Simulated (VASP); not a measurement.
# In (Im-3m) in VASP: a series of runs

Runs on In. Level: PBE. Tasks: relaxation of cell and atoms.

Program: VASP 6.6.1. These are calculated values, not measurements. Logs are shortened: lines on timing, memory, paths and dates and some standing lists are left out, and cuts for length are marked.

### Step 1. The structure

It takes space group Im-3m (No. 229, cubic). The conventional cell has a = 3.765 Å, b = 3.765 Å, c = 3.765 Å, α = 90.00°, β = 90.00°, γ = 90.00°. In (site symmetry m-3m) is surrounded by 8 In at 3.26 Å.

This isn't the form of In at room conditions, which is tetragonal.

### Step 2. Relaxation of cell and atoms, PBE

POSCAR

```
In
1.0
   -1.8825252400      1.8825252400      1.8825252400
    1.8825252400     -1.8825252400      1.8825252400
    1.8825252400      1.8825252400     -1.8825252400
In
1
Direct
    0.0000000000      0.0000000000      0.0000000000
```

INCAR.step1

```
SYSTEM = In
GGA = PE ; ISMEAR = 1
SIGMA = 0.1 ; LWAVE = .FALSE.
LCHARG = .FALSE. ; NSW = 60
PREC = Accurate ; LASPH = .TRUE.
LREAL = .FALSE. ; ALGO = Normal
EDIFF = 1E-7 ; NELM = 120
GGA_COMPAT = .FALSE. ; IBRION = 2
ISIF = 3 ; EDIFFG = -0.005
NELMIN = 4 ; ENCUT = 500
```

INCAR.step3

```
SYSTEM = In
GGA = PE ; ISMEAR = 1
SIGMA = 0.1 ; LWAVE = .FALSE.
LCHARG = .FALSE. ; PREC = Accurate
LASPH = .TRUE. ; LREAL = .FALSE.
ALGO = Normal ; EDIFF = 1E-7
NELM = 120 ; GGA_COMPAT = .FALSE.
ISIF = 2 ; ENCUT = 500
```

KPOINTS

```
k-points
0
Gamma
  12 12 12
```

Potentials or basis: VASP PAW PBE potentials, release 64 (In_d).

On the command line:

```bash
$ cat potpaw_PBE.64/In_d/POTCAR > POTCAR
$ cp INCAR.step1 INCAR
$ cp POSCAR.step1 POSCAR
$ mpirun -np 1 vasp_std > vasp.out
$ cp CONTCAR POSCAR
$ mpirun -np 1 vasp_std > vasp.out
$ cp CONTCAR POSCAR
$ cp INCAR.step3 INCAR
$ mpirun -np 1 vasp_std > vasp.out
```

OUTCAR:

```text
SYSTEM = In
   GGA = PE
   ISMEAR = 1
   PREC = Accurate
   LASPH = .TRUE.
   LREAL = .FALSE.
   EDIFF = 1E-7
   NELM = 120
   ISIF = 2
   ENCUT = 500

 Found     72 irreducible k-points:

 Following reciprocal coordinates:
            Coordinates               Weight
  0.000000  0.000000  0.000000      1.000000
  0.083333  0.000000  0.000000     12.000000
  0.166667  0.000000  0.000000     12.000000
  0.250000  0.000000  0.000000     12.000000
  0.333333  0.000000  0.000000     12.000000
  0.416667  0.000000  0.000000     12.000000
   k-points           NKPTS =     72   k-points in BZ     NKDIM =     72   number of bands    NBANDS=     10
   number of dos      NEDOS =    301   number of ions     NIONS =      1
   total plane-waves  NPLWV =  13824
   dimension x,y,z NGX =    24 NGY =   24 NGZ =   24
   dimension x,y,z NGXF=    48 NGYF=   48 NGZF=   48
   ions per type =               1
   NGX,Y,Z   is equivalent  to a cutoff of  12.08, 12.08, 12.08 a.u.
   NGXF,Y,Z  is equivalent  to a cutoff of  24.15, 24.15, 24.15 a.u.
 SYSTEM =  In
   PREC   = accura    normal or accurate (medium, high low for compatibility)
   ISTART =      0    job   : 0-new  1-cont  2-samecut
   ICHARG =      2    charge: 1-file 2-atom 10-const
   ISPIN  =      1    spin polarized calculation?
   LNONCOLLINEAR =      F non collinear calculations
   LSORBIT =      F    spin-orbit coupling
   LASPH  =      T    aspherical Exc in radial PAW
   ENCUT  =  500.0 eV  36.75 Ry    6.06 a.u.   6.02  6.02  6.02*2*pi/ulx,y,z
   NELM   =    120;   NELMIN=  2; NELMDL=  0     # of ELM steps
   EDIFF  = 0.1E-06   stopping-criterion for ELM
   LREAL  =      F    real-space projection
   EDIFFG = 0.1E-05   stopping-criterion for IOM
   NSW    =      0    number of steps for IOM
   IBRION =     -1    ionic relax: 0-MD 1-quasi-New 2-CG
   NFREE  =      0    steps in history (QN), initial steepest desc. (CG)
   ISIF   =      2    stress and relaxation
   ISYM   =      2    0-nonsym 1-usesym 2-fastsym
   POTIM  = 0.5000    time-step for ionic-motion
   TEBEG  =    0.0;   TEEND  =   0.0 temperature during run

   SCALEE = 1.0000    scale energy and forces
   PSTRESS=    0.0 pullay stress
   NELECT =      13.0000    total number of electrons
   NUPDOWN=      -1.0000    fix difference up-down
   EMIN   =  10.00;   EMAX   =-10.00  energy-range for DOS
   EFERMI =   0.00;   METHOD = LEGACY
   ISMEAR =     1;   SIGMA  =   0.10  broadening in eV -4-tet -1-fermi 0-gaus
   EFERMI_NEDOS =   21; number of points for ismear=-14 and -15
   IALGO  =     38    algorithm
   IMIX   =      4    mixing-type and parameters
     AMIX     =   0.40;   BMIX     =  1.00
     AMIX_MAG =   1.60;   BMIX_MAG =  1.00
  volume/ion in A,a.u.               =      27.76       187.35
  Fermi-wavevector in a.u.,A,eV,Ry     =   1.271271  2.402354 21.988792  1.616131
  Thomas-Fermi vector in A             =   2.404213
   LORBIT       =      0    0 simple, 1 ext, 2 COOP (PROOUT), +10 PAW based schemes
   GGA     = PE    functional components
   LHFCALC =     F    Hartree Fock is set to
   AEXX    =    0.0000 exact exchange contribution
   IVDW    =     0    specifies the selected vdW correction
   LEPSILON=     F    determine dielectric tensor
   LRPA    =     F    only Hartree local field effects (RPA)

   CSHIFT  =0.1000    complex shift for real part using Kramers Kronig

   OMEGAMAX=  -1.0    maximum frequency
 non-spin polarized calculation
 Methfessel and Paxton  Order N= 1 SIGMA  =   0.10
  energy-cutoff  :      500.00
  volume of cell :       27.76
 maximum number of plane-waves:       717
   NGX = 13   NGY = 13   NGZ = 13

 number of electron      13.0000013 magnetization

 Free energy of the ion-electron system (eV)
  ---------------------------------------------------
  ext. energy  EPLUGINS =         0.00000000
  ---------------------------------------------------
  free energy    TOTEN  =        -2.54564700 eV

  energy without entropy =       -2.54530953  energy(sigma->0) =       -2.54553451

 E-fermi :   6.8389     XC(G=0):  -9.9760

 val. band max:        6.7892988057   @ k =  -0.4167  -0.4167   0.2500
 cond. band min:       6.8680329040   @ k =  -0.4167   0.4167   0.2500
 fundamental gap:      0.0787340983
 Fermi energy:         6.8389444416

 k-point     1 :       0.0000    0.0000    0.0000
  band No.  band energies     occupation
      1      -7.7521      2.00000
      2      -7.7521      2.00000
      3      -7.7521      2.00000
      4      -7.5137      2.00000
      5      -7.5137      2.00000
      6      -2.2714      2.00000
      7      17.3468      0.00000
      8      17.3468      0.00000
      9      17.3468      0.00000
     10      19.6924      0.00000

 k-point     2 :       0.0833    0.0000    0.0000
  band No.  band energies     occupation
      1      -7.7584      2.00000
      2      -7.7459      2.00000
      3      -7.7273      2.00000
      4      -7.5205      2.00000
      5      -7.5140      2.00000
      6      -2.1179      2.00000
      7      15.8956      0.00000
      8      16.6658      0.00000
      9      17.0210      0.00000
     10      18.7457      0.00000

 k-point     3 :       0.1667    0.0000    0.0000
  band No.  band energies     occupation
      1      -7.7757      2.00000
      2      -7.7336      2.00000
      3      -7.6589      2.00000
      4      -7.5361      2.00000
      5      -7.5148      2.00000
      6      -1.6537      2.00000
      7      13.1678      0.00000
      8      15.4188      0.00000
      9      16.1960      0.00000
     10      17.9454      0.00000

 k-point     4 :       0.2500    0.0000    0.0000
  band No.  band energies     occupation
      1      -7.7992      2.00000
      2      -7.7309      2.00000
      3      -7.5635      2.00000
      4      -7.5467      2.00000
      5      -7.5156      2.00000
      6      -0.8721      2.00000
      7      10.4065      0.00000
      8      14.2367      0.00000
      9      15.3035      0.00000
     10      17.3407      0.00000

 k-point     5 :       0.3333    0.0000    0.0000
  band No.  band energies     occupation
      1      -7.8226      2.00000
      2      -7.7468      2.00000
      3      -7.5424      2.00000
      4      -7.5162      2.00000
      5      -7.4657      2.00000
      6       0.2284      2.00000
      7       7.8401     -0.00000
      8      13.3108      0.00000
      9      14.5888      0.00000
     10      16.9219      0.00000

 k-point     6 :       0.4167    0.0000    0.0000
  band No.  band energies     occupation
      1      -7.8397      2.00000
      2      -7.7678      2.00000
      3      -7.5317      2.00000
      4      -7.5166      2.00000
      5      -7.3927      2.00000
      6       1.6308      2.00000
      7       5.5446      2.00000
      8      12.7253      0.00000
      9      14.1386      0.00000
     10      16.6806      0.00000

 [... further k-points ...]
[... 5 lines left out ...]
  --------------------------------------------------------------------------------------
  -------------------------------------------------------------------------------------
  Total       -0.0046073     -0.0046073     -0.0046073     -0.0000000      0.0000000      0.0000000
  in kB       -0.2658890     -0.2658890     -0.2658890     -0.0000000      0.0000000      0.0000000
  external PRESSURE =      -0.2658890 kB  Pullay stress =       0.0000000 kB

 VOLUME and BASIS-vectors are now :
 -----------------------------------------------------------------------------
  energy-cutoff  :      500.00
  volume of cell :       27.76
      direct lattice vectors                 reciprocal lattice vectors
    -1.907499288  1.907499288  1.907499288     0.000000000  0.262123296  0.262123296
     1.907499288 -1.907499288  1.907499288     0.262123296  0.000000000  0.262123296
     1.907499288  1.907499288 -1.907499288     0.262123296  0.262123296  0.000000000

 POSITION                                       TOTAL-FORCE (eV/Angst)
 -----------------------------------------------------------------------------------
      0.00000      0.00000      0.00000        -0.000000     -0.000000      0.000000
 -----------------------------------------------------------------------------------
    total drift:                                0.000000      0.000000      0.000000

  FREE ENERGIE OF THE ION-ELECTRON SYSTEM (eV)
  ---------------------------------------------------
  free  energy   TOTEN  =        -2.5456469977 eV

  energy  without entropy=       -2.5453095291  energy(sigma->0) =       -2.54553451
```

It took 26 s on 1 thread of Intel Xeon 6975P-C (Granite Rapids), shared host; peak memory 0.14 GiB.

Results:

```yaml
Free_energy: -2.5456 eV
Relaxed_volume: 27.76 Å³/atom
Relaxed_cell: a = 3.304 Å, b = 3.304 Å, c = 3.304 Å, α = 109.47°, β = 109.47°, γ = 109.47°
Space_group_after_relaxing_to_0.05_Å: Im-3m (No. 229)
Energy_gained_by_relaxing: 5.2 meV/atom
Ionic_steps: 4
Pressure_after_relaxing: 0.0 GPa
Band_gap_on_the_k_mesh: none (metal or under the smearing width)
```

Step by step:
```tsv
step	energy change (eV)	largest force (eV/Å)	pressure (GPa)	volume (Å³)
1	0.0000	0.0000	1.49	26.69
2	-0.0048	0.0000	0.13	27.66
3	-0.0048	0.0000	0.00	27.76
4	-0.0052	0.0000	-0.03	27.76
```

Final structure:
```
CELL_PARAMETERS angstrom
-1.90750 1.90750 1.90750
1.90750 -1.90750 1.90750
1.90750 1.90750 -1.90750
ATOMIC_POSITIONS crystal
In 0.00000 0.00000 0.00000
```

Levels at points of the mesh, in eV from the Fermi level:
| k point | band 3 | band 4 | band 5 | band 6 | band 7 | band 8 | band 9 | band 10 |
| --- | --- | --- | --- | --- | --- | --- | --- | --- |
| (0.00, 0.00, 0.00) | -14.59 | -14.35 | -14.35 | -9.11 | 10.51 | 10.51 | 10.51 | 12.85 |
| (0.50, 0.00, 0.00) | -14.37 | -14.36 | -14.20 | -3.89 | -2.92 | 5.69 | 7.15 | 9.76 |
| (0.50, 0.50, 0.50) | -14.24 | -14.24 | -14.24 | 0.65 | 1.30 | 1.30 | 1.30 | 5.21 |

### Step 3. Relaxation of cell and atoms, PBE

POSCAR is that of step 2.

INCAR.step1 is that of step 2.

INCAR.step3 is that of step 2.

KPOINTS is that of step 2.

Potentials or basis: VASP PAW PBE potentials, release 64 (In).

On the command line:

```bash
$ cat potpaw_PBE.64/In/POTCAR > POTCAR
$ cp INCAR.step1 INCAR
$ cp POSCAR.step1 POSCAR
$ mpirun -np 1 vasp_std > vasp.out
$ cp CONTCAR POSCAR
$ mpirun -np 1 vasp_std > vasp.out
$ cp CONTCAR POSCAR
$ cp INCAR.step3 INCAR
$ mpirun -np 1 vasp_std > vasp.out
```

It took 17 s on 1 thread of Intel Xeon 6975P-C (Granite Rapids), shared host; peak memory 0.15 GiB.

Results (log left out):

| Item | Value |
| --- | --- |
| Free energy | -2.5450 eV |
| Relaxed volume | 27.80 Å³/atom |
| Relaxed cell | a = 3.305 Å, b = 3.305 Å, c = 3.305 Å, α = 109.47°, β = 109.47°, γ = 109.47° |
| Space group after relaxing (to 0.05 Å) | Im-3m (No. 229) |
| Energy gained by relaxing | 5.3 meV/atom |
| Ionic steps | 4 |
| Pressure after relaxing | 0.0 GPa |
| Band gap on the k mesh | none (metal or under the smearing width) |

The path:
```csv
step,energy change (eV),largest force (eV/Å),pressure (GPa),volume (Å³)
1,0.0000,0.0000,1.61,26.69
2,-0.0053,0.0000,0.07,27.74
3,-0.0053,0.0000,0.00,27.80
4,-0.0053,0.0000,0.00,27.80
```

Final structure:
```
In
1.0
    -1.90827    1.90827    1.90827
     1.90827   -1.90827    1.90827
     1.90827    1.90827   -1.90827
In
1
Direct
  0.00000 0.00000 0.00000
```

Levels at points of the mesh, in eV from the Fermi level:
| k point | band 1 | band 2 | band 3 | band 4 | band 5 |
| --- | --- | --- | --- | --- | --- |
| (0.00, 0.00, 0.00) | -9.10 | 10.53 | 10.53 | 10.53 | 12.88 |
| (0.50, 0.00, 0.00) | -3.92 | -2.91 | 5.70 | 7.15 | 9.44 |
| (0.50, 0.50, 0.50) | 0.68 | 1.30 | 1.30 | 1.30 | 5.18 |

### Step 4. Relaxation of cell and atoms, PBE

POSCAR is that of step 3.

INCAR.step1 is that of step 3.

INCAR.step3 is that of step 3.

KPOINTS is that of step 3.

Potentials or basis: VASP PAW PBE potentials, release 54 (In_d).

On the command line:

```bash
$ cat potpaw_PBE.54/In_d/POTCAR > POTCAR
$ cp INCAR.step1 INCAR
$ cp POSCAR.step1 POSCAR
$ mpirun -np 1 vasp_std > vasp.out
$ cp CONTCAR POSCAR
$ mpirun -np 1 vasp_std > vasp.out
$ cp CONTCAR POSCAR
$ cp INCAR.step3 INCAR
$ mpirun -np 1 vasp_std > vasp.out
```

OUTCAR:

```text
SYSTEM = In
   GGA = PE
   ISMEAR = 1
   PREC = Accurate
   LASPH = .TRUE.
   LREAL = .FALSE.
   EDIFF = 1E-7
   NELM = 120
   ISIF = 2
   ENCUT = 500

 Found     72 irreducible k-points:

 Following reciprocal coordinates:
            Coordinates               Weight
  0.000000  0.000000  0.000000      1.000000
  0.083333  0.000000  0.000000     12.000000
  0.166667  0.000000  0.000000     12.000000
  0.250000  0.000000  0.000000     12.000000
  0.333333  0.000000  0.000000     12.000000
  0.416667  0.000000  0.000000     12.000000
   k-points           NKPTS =     72   k-points in BZ     NKDIM =     72   number of bands    NBANDS=     10
[... 151 lines left out ...]
      6       1.6308      2.00000
      7       5.5446      2.00000
      8      12.7253      0.00000
      9      14.1386      0.00000
     10      16.6806      0.00000

 [... further k-points ...]
[... 5 lines left out ...]
  --------------------------------------------------------------------------------------
  -------------------------------------------------------------------------------------
  Total       -0.0046073     -0.0046073     -0.0046073     -0.0000000      0.0000000      0.0000000
  in kB       -0.2658890     -0.2658890     -0.2658890     -0.0000000      0.0000000      0.0000000
  external PRESSURE =      -0.2658890 kB  Pullay stress =       0.0000000 kB

 VOLUME and BASIS-vectors are now :
 -----------------------------------------------------------------------------
  energy-cutoff  :      500.00
  volume of cell :       27.76
      direct lattice vectors                 reciprocal lattice vectors
    -1.907499288  1.907499288  1.907499288     0.000000000  0.262123296  0.262123296
     1.907499288 -1.907499288  1.907499288     0.262123296  0.000000000  0.262123296
     1.907499288  1.907499288 -1.907499288     0.262123296  0.262123296  0.000000000

 POSITION                                       TOTAL-FORCE (eV/Angst)
 -----------------------------------------------------------------------------------
      0.00000      0.00000      0.00000        -0.000000     -0.000000      0.000000
 -----------------------------------------------------------------------------------
    total drift:                                0.000000      0.000000      0.000000

  FREE ENERGIE OF THE ION-ELECTRON SYSTEM (eV)
  ---------------------------------------------------
  free  energy   TOTEN  =        -2.5456469977 eV

  energy  without entropy=       -2.5453095291  energy(sigma->0) =       -2.54553451
```

OUTCAR.step2:

```text
SYSTEM = In
   GGA = PE
   ISMEAR = 1
   NSW = 60
   PREC = Accurate
   LASPH = .TRUE.
[... 201 lines left out ...]
      0.00000      0.00000      0.00000        -0.000000     -0.000000      0.000000
 -----------------------------------------------------------------------------------
    total drift:                                0.000000      0.000000      0.000000

  FREE ENERGIE OF THE ION-ELECTRON SYSTEM (eV)
  ---------------------------------------------------
  free  energy   TOTEN  =        -2.5456469977 eV

  energy  without entropy=       -2.5453095291  energy(sigma->0) =       -2.54553451

 reached required accuracy - stopping structural energy minimisation
```

It took 26 s on 1 thread of Intel Xeon 6975P-C (Granite Rapids), shared host; peak memory 0.15 GiB.

What came out:

```yaml
Free_energy: -2.5456 eV
Relaxed_volume: 27.76 Å³/atom
Relaxed_cell: a = 3.304 Å, b = 3.304 Å, c = 3.304 Å, α = 109.47°, β = 109.47°, γ = 109.47°
Space_group_after_relaxing_to_0.05_Å: Im-3m (No. 229)
Energy_gained_by_relaxing: 5.2 meV/atom
Ionic_steps: 4
Pressure_after_relaxing: 0.0 GPa
Band_gap_on_the_k_mesh: none (metal or under the smearing width)
```

Step by step:
```tsv
step	energy change (eV)	largest force (eV/Å)	pressure (GPa)	volume (Å³)
1	0.0000	0.0000	1.49	26.69
2	-0.0048	0.0000	0.13	27.66
3	-0.0048	0.0000	0.00	27.76
4	-0.0052	0.0000	-0.03	27.76
```

Final structure:
```
In
1.0
    -1.90750    1.90750    1.90750
     1.90750   -1.90750    1.90750
     1.90750    1.90750   -1.90750
In
1
Direct
  0.00000 0.00000 0.00000
```

### Step 5. The runs side by side

```csv
potentials or basis,ladder settings,ladder value,gap on the mesh (eV),pressure (GPa),relaxed volume (Å³/atom)
"VASP PAW PBE potentials, release 64 (In_d)","potentials In_d, ENCUT 500","In_d, ENCUT 500",none,0.0,27.76
"VASP PAW PBE potentials, release 64 (In)","potentials In, ENCUT 500","In, ENCUT 500",none,0.0,27.80
"VASP PAW PBE potentials, release 54 (In_d)","potentials In_d (release 54), ENCUT 500","In_d (release 54), ENCUT 500",none,0.0,27.76
```

Alike in all rows: task relaxation of cell and atoms; level PBE; no spin polarisation; cell relaxed; k mesh 12 × 12 × 12; cutoff (eV) 500; smearing methfessel-paxton 0.1 eV.

Absolute energies hang on the potentials; compare differences alone.
